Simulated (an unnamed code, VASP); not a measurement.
# Mg2Ge in two plane-wave programs

Aim: how closely do two programs agree when they are given the same cell, functional and k mesh? The cell is taken from a series of runs on this material, whose earlier steps may have relaxed, scaled, displaced or heated it; both programs get it as it stands.

Program: the unnamed code. Level of theory: plane waves, with VASP 6.6.1 beside it; PBEsol. Results are calculated unless marked as measured.

## (1) The structure

The structure is cubic, space group Fm-3m (No. 225). Conventional cell: a = 6.364 Å, b = 6.364 Å, c = 6.364 Å, α = 90.00°, β = 90.00°, γ = 90.00°. Nearest to Mg lie 4 Ge at 2.76 Å. Nearest to Ge lie 8 Mg at 2.76 Å. Farther neighbours are not listed.

## (2) VASP: zone-centre phonons, PBEsol

Second derivatives magnify differences that forces hide, and they need a tight electronic threshold.

Lines of VASP's logs that name or quote its potential files are left out.

Input file INCAR:

```
SYSTEM = Mg2Ge
PREC = Accurate
ENCUT = 600
EDIFF = 1E-08
NELM = 120
ISMEAR = 0
SIGMA = 0.01
LREAL = .FALSE.
ALGO = Normal
GGA = PS
NBANDS = 15
LORBIT = 11
LWAVE = .FALSE.
LCHARG = .FALSE.
ISIF = 2
IBRION = 8
LEPSILON = .TRUE.
LASPH = .TRUE.
GGA_COMPAT = .FALSE.
KPAR = 2
```

Input file POSCAR:

```
Mg2Ge
1.0
    0.0000000000      3.1819484349      3.1819484349
    3.1819484349      0.0000000000      3.1819484349
    3.1819484349      3.1819484349      0.0000000000
Mg Ge
2 1
Direct
    0.2500000000      0.2500000000      0.2500000000
    0.7500000000      0.7500000000      0.7500000000
    0.0000000000      0.0000000000      0.0000000000
```

Input file KPOINTS:

```
Automatic mesh
0
Gamma
12 12 12
0 0 0
```

PAW data sets: Mg and Ge_d (PBE family, release 64).

Launch:

```
> mpirun -np 2 vasp_std
```

Numbers of over 12 decimals in the logs are rounded to 6 here.

Output:

```text
[banner, memory and clock lines left out]
running    2 mpi-ranks, on    1 nodes
 distrk:  each k-point on    1 cores,    2 groups
 distr:  one band on    1 cores,    1 groups

 POSCAR found type information on POSCAR MgGe
 POSCAR found :  2 types and       3 ions
|                                                                             |
|               ----> ADVICE to this user running VASP <----                  |
|                                                                             |
|     You enforced a specific xc type in the INCAR file but a different       |
|     [... a line on the potential file left out ...]
|     I HOPE YOU KNOW WHAT YOU ARE DOING!                                     |
|                                                                             |

 LDA part: xc-table for (Slater+PW92), standard interpolation
 POSCAR, INCAR and KPOINTS ok, starting setup
 FFT: planning ... GRIDC
 FFT: planning ... GRID_SOFT
 FFT: planning ... GRID
 WAVECAR not read
 entering main loop
       N       E                     dE             d eps       ncg     rms          rms(c)
DAV:   1     0.874651590044E+02    0.87465E+02   -0.95735E+03  2286   0.219E+03
DAV:   2     0.218154030318E+01   -0.85284E+02   -0.81794E+02  2286   0.457E+02
DAV:   3    -0.943469502837E+01   -0.11616E+02   -0.11532E+02  2748   0.986E+01
DAV:   4    -0.976616236400E+01   -0.33147E+00   -0.33142E+00  2517   0.169E+01
DAV:   5    -0.977332911941E+01   -0.71668E-02   -0.71665E-02  2808   0.276E+00    0.332E+00
DAV:   6    -0.934083036550E+01    0.43250E+00   -0.47937E-01  2713   0.340E+00    0.169E+00
DAV:   7    -0.924826490262E+01    0.92565E-01   -0.26927E-01  2650   0.341E+00    0.511E-01
DAV:   8    -0.924684307754E+01    0.14218E-02   -0.18271E-02  2741   0.207E+00    0.113E-01
DAV:   9    -0.924650154787E+01    0.34153E-03   -0.17082E-03  2769   0.733E-01    0.306E-02
DAV:  10    -0.924648927710E+01    0.12271E-04   -0.73222E-05  2671   0.621E-02    0.814E-03
DAV:  11    -0.924649337002E+01   -0.40929E-05   -0.16169E-05  2560   0.374E-02    0.535E-03
DAV:  12    -0.924649286190E+01    0.50812E-06   -0.27371E-06  2762   0.181E-02    0.135E-03
DAV:  13    -0.924649289066E+01   -0.28763E-07   -0.23986E-07  2748   0.284E-03    0.301E-04
DAV:  14    -0.924649285774E+01    0.32926E-07   -0.53229E-09  1634   0.722E-04    0.179E-04
DAV:  15    -0.924649284475E+01    0.12992E-07   -0.16696E-09  1381   0.273E-04    0.552E-05
DAV:  16    -0.924649284095E+01    0.37971E-08   -0.25145E-10  1248   0.178E-04
   1 F= -.92464928E+01 E0= -.92464928E+01  d E =-.177926E-11
 Linear response reoptimize wavefunctions to high precision
DAV:   1    -0.924649284132E+01   -0.37471E-09   -0.34062E-11  1346   0.647E-05
DAV:   2    -0.924649284133E+01   -0.10004E-10   -0.83413E-12  1241   0.375E-05
 Linear response G [H, r] |phi>, progress :
  Direction:   1
       N       E                     dE             d eps       ncg     rms
RMM:   1    -0.243940379856E+02   -0.24394E+02    0.25386E+03  2265   0.979E+02
RMM:   2    -0.473859344299E+02   -0.22992E+02   -0.22517E+01  4165   0.280E+01
RMM:   3    -0.471262346824E+02    0.25970E+00   -0.12813E+00  4394   0.673E+00
RMM:   4    -0.471046634164E+02    0.21571E-01   -0.76304E-02  4346   0.179E+00
RMM:   5    -0.471067055512E+02   -0.20421E-02   -0.49441E-03  4513   0.621E-01
RMM:   6    -0.471073309202E+02   -0.62537E-03    0.86628E-04  4444   0.212E-01
RMM:   7    -0.471075257556E+02   -0.19484E-03    0.68792E-04  4590   0.838E-02
RMM:   8    -0.471075810226E+02   -0.55267E-04    0.43803E-04  4717   0.339E-02
RMM:   9    -0.471076125425E+02   -0.31520E-04    0.17602E-04  4829   0.147E-02
RMM:  10    -0.471076219025E+02   -0.93600E-05    0.92895E-05  4749   0.673E-03
RMM:  11    -0.471076283083E+02   -0.64057E-05    0.29957E-05  4481   0.347E-03
RMM:  12    -0.471076306440E+02   -0.23358E-05    0.65806E-06  4328   0.224E-03
RMM:  13    -0.471076318658E+02   -0.12217E-05   -0.50819E-06  4232   0.182E-03
RMM:  14    -0.471076317893E+02    0.76496E-07   -0.11689E-05  4208   0.167E-03
RMM:  15    -0.471076315930E+02    0.19629E-06   -0.27695E-07  4237   0.164E-03
RMM:  16    -0.471076315179E+02    0.75108E-07   -0.11906E-05  4284   0.163E-03
RMM:  17    -0.471076313772E+02    0.14068E-06    0.25246E-06  4351   0.163E-03
 Linear response G [H, r] |phi>, progress :
  Direction:   2
       N       E                     dE             d eps       ncg     rms
RMM:   1    -0.232703617499E+02   -0.23270E+02    0.25242E+03  2276   0.981E+02
RMM:   2    -0.487201344618E+02   -0.25450E+02   -0.19909E+01  4195   0.269E+01
RMM:   3    -0.486331536073E+02    0.86981E-01   -0.10639E+00  4399   0.655E+00
RMM:   4    -0.486270586530E+02    0.60950E-02   -0.62844E-02  4337   0.173E+00
RMM:   5    -0.486290528365E+02   -0.19942E-02   -0.33951E-03  4525   0.618E-01
[...]
RMM:   5    -0.385617241322E+01   -0.46701E-05   -0.35145E-05  4734   0.147E-02
RMM:   6    -0.385617295084E+01   -0.53762E-06   -0.21751E-06  4570   0.244E-03
RMM:   7    -0.385617287548E+01    0.75360E-07    0.19696E-07  4508   0.434E-04
RMM:   8    -0.385617290884E+01   -0.33362E-07    0.25538E-07  3242   0.910E-05
RMM:   9    -0.385617289209E+01    0.16746E-07    0.57653E-09  2193   0.407E-05
RMM:  10    -0.385617289260E+01   -0.50481E-09   -0.60157E-09  1877   0.360E-05
[...]
RMM:   6    -0.304778315857E+01   -0.12676E-02   -0.45858E-04  9758   0.111E-01    0.210E-02
RMM:   7    -0.304793955364E+01   -0.15640E-03   -0.47434E-05 10301   0.355E-02    0.282E-03
RMM:   8    -0.304838559214E+01   -0.44604E-03   -0.81361E-06 10328   0.847E-03    0.753E-04
RMM:   9    -0.304834598159E+01    0.39611E-04    0.37245E-06 10657   0.258E-03    0.236E-04
RMM:  10    -0.304835305243E+01   -0.70708E-05    0.40406E-06 11090   0.845E-04    0.156E-04
RMM:  11    -0.304834028706E+01    0.12765E-04   -0.26812E-08  9841   0.331E-04    0.363E-05
RMM:  12    -0.304834234491E+01   -0.20579E-05   -0.23341E-06  5458   0.144E-04    0.275E-05
RMM:  13    -0.304833995762E+01    0.23873E-05   -0.46988E-06  4037   0.894E-05    0.367E-06
 change of polarisation eV/A/(eV/A) component  1 :     5.619     3.049     0.802
 dielectric tensor                  component  1 :    16.780     8.562     2.252
 Linear response to external field, progress :
  Direction:   2
       N       E                     dE             d eps       ncg     rms          rms(c)
RMM:   1    -0.381808182374E+00   -0.38181E+00    0.15075E+01  5039   0.331E+01
RMM:   2    -0.304913452846E+01   -0.26673E+01   -0.44874E-01 10243   0.213E+00    0.197E+00
RMM:   3    -0.290829071517E+01    0.14084E+00   -0.12361E-01  8932   0.202E+00    0.113E+00
RMM:   4    -0.300225609667E+01   -0.93965E-01   -0.14194E-01  9553   0.194E+00    0.276E-01
RMM:   5    -0.304652405899E+01   -0.44268E-01   -0.11734E-02 10120   0.706E-01    0.319E-02
RMM:   6    -0.304776317329E+01   -0.12391E-02   -0.45554E-04  9778   0.110E-01    0.210E-02
RMM:   7    -0.304792695179E+01   -0.16378E-03   -0.47669E-05 10298   0.354E-02    0.284E-03
RMM:   8    -0.304837273588E+01   -0.44578E-03   -0.86618E-06 10325   0.850E-03    0.751E-04
RMM:   9    -0.304833280198E+01    0.39934E-04    0.10686E-06 10647   0.259E-03    0.237E-04
RMM:  10    -0.304834025206E+01   -0.74501E-05    0.29245E-07 11111   0.842E-04    0.156E-04
RMM:  11    -0.304832756376E+01    0.12688E-04    0.69620E-07  9833   0.330E-04    0.360E-05
RMM:  12    -0.304832952709E+01   -0.19633E-05   -0.11694E-06  5383   0.142E-04    0.275E-05
RMM:  13    -0.304832705499E+01    0.24721E-05   -0.35125E-06  4127   0.898E-05    0.387E-06
 change of polarisation eV/A/(eV/A) component  2 :     2.892     5.619    -0.117
 dielectric tensor                  component  2 :     8.123    16.780    -0.328
 Linear response to external field, progress :
  Direction:   3
       N       E                     dE             d eps       ncg     rms          rms(c)
RMM:   1    -0.381857850482E+00   -0.38186E+00    0.15074E+01  5038   0.331E+01
RMM:   2    -0.304915805812E+01   -0.26673E+01   -0.44849E-01 10244   0.213E+00    0.197E+00
RMM:   3    -0.290829243348E+01    0.14087E+00   -0.12355E-01  8934   0.202E+00    0.113E+00
RMM:   4    -0.300225819982E+01   -0.93966E-01   -0.14195E-01  9552   0.195E+00    0.276E-01
RMM:   5    -0.304652590931E+01   -0.44268E-01   -0.11734E-02 10122   0.706E-01    0.319E-02
RMM:   6    -0.304776385544E+01   -0.12379E-02   -0.45567E-04  9772   0.110E-01    0.210E-02
RMM:   7    -0.304792702202E+01   -0.16317E-03   -0.47671E-05 10303   0.354E-02    0.284E-03
RMM:   8    -0.304837339622E+01   -0.44637E-03   -0.85515E-06 10322   0.850E-03    0.751E-04
RMM:   9    -0.304833353321E+01    0.39863E-04    0.17650E-06 10648   0.259E-03    0.236E-04
RMM:  10    -0.304834092342E+01   -0.73902E-05    0.11939E-06 11111   0.843E-04    0.157E-04
RMM:  11    -0.304832828807E+01    0.12635E-04    0.44861E-07  9822   0.330E-04    0.359E-05
RMM:  12    -0.304833022000E+01   -0.19319E-05   -0.10615E-06  5396   0.142E-04    0.275E-05
RMM:  13    -0.304832769289E+01    0.25271E-05   -0.31482E-06  4183   0.899E-05    0.460E-06
 change of polarisation eV/A/(eV/A) component  3 :     0.617     2.108     5.619
 dielectric tensor                  component  3 :     1.733     5.921    16.780
 Linear response DOF=           2
 Linear response progress:
  Degree of freedom:   1/  2
       N       E                     dE             d eps       ncg     rms          rms(c)
RMM:   1    -0.261836559418E-02   -0.26184E-02   -0.22969E-03 17107   0.360E-01
RMM:   2    -0.222941237141E-02    0.38895E-03   -0.36492E-04 14274   0.130E-01    0.256E-02
RMM:   3    -0.221022165926E-02    0.19191E-04   -0.72395E-05 14382   0.461E-02    0.152E-02
RMM:   4    -0.220052448544E-02    0.96972E-05   -0.16268E-05 14654   0.256E-02    0.302E-03
RMM:   5    -0.219547117635E-02    0.50533E-05   -0.11322E-07 15498   0.765E-03    0.417E-04
RMM:   6    -0.219502841007E-02    0.44277E-06   -0.17894E-07 16104   0.144E-03    0.211E-04
RMM:   7    -0.219471245078E-02    0.31596E-06   -0.92993E-08 15774   0.369E-04    0.454E-05
RMM:   8    -0.219479326233E-02   -0.80812E-07   -0.36955E-08 15335   0.134E-04    0.156E-05
RMM:   9    -0.219479062396E-02    0.26384E-08    0.42237E-09 15711   0.409E-05    0.225E-06
 first order change of Fermi-energy   0.18644E-03
 force on displaced ion       1 direction 1 :  -4.170   0.000   0.000
 Born effective charge ion    1 direction 1 :   1.785   0.000   0.000
 Linear response progress:
  Degree of freedom:   2/  2
       N       E                     dE             d eps       ncg     rms          rms(c)
RMM:   1    -0.189714711671E+00   -0.18971E+00    0.88827E+00  5762   0.617E+01
RMM:   2    -0.198254099365E+00   -0.85394E-02   -0.11463E-02  8896   0.761E-01    0.779E-02
RMM:   3    -0.198452496841E+00   -0.19840E-03   -0.48180E-04  9082   0.157E-01    0.435E-02
RMM:   4    -0.198803114179E+00   -0.35062E-03   -0.10610E-04  8857   0.745E-02    0.672E-03
RMM:   5    -0.198769581214E+00    0.33533E-04   -0.74727E-06  9245   0.181E-02    0.216E-03
RMM:   6    -0.198750080431E+00    0.19501E-04   -0.60896E-07  9481   0.556E-03    0.101E-03
RMM:   7    -0.198746662257E+00    0.34182E-05   -0.47930E-08  8786   0.165E-03    0.151E-04
RMM:   8    -0.198745141468E+00    0.15208E-05   -0.82031E-09  9367   0.699E-04    0.419E-05
RMM:   9    -0.198745470253E+00   -0.32878E-06   -0.42553E-09  9633   0.244E-04    0.226E-05
RMM:  10    -0.198745322307E+00    0.14795E-06   -0.26393E-08 10081   0.987E-05    0.833E-06
RMM:  11    -0.198745332275E+00   -0.99682E-08   -0.35564E-08  9982   0.366E-05    0.907E-06
 first order change of Fermi-energy   0.13883E-02
 force on displaced ion       3 direction 1 :  -5.059   0.000   0.000
 Born effective charge ion    3 direction 1 :  -3.611   0.000   0.000
 Born effective charges drift removed
 Linear response finished
```

(Part 1 of 3 ends here.)

[Lines on the potential files, build, host, timing and source positions are cut from VASP's logs without a mark.]

[Logs are printed without paths, hosts, clocks, repeated set-up lines and the standing remarks that a program may print on its own settings, such as how far it seeks lower states.]

[Hosts, paths, dates, database ids (printed as entryN), source tags and the programs' standing remarks are cut or masked in the printed files.]

[VASP runs that did not converge can be left out without a line of their own.]
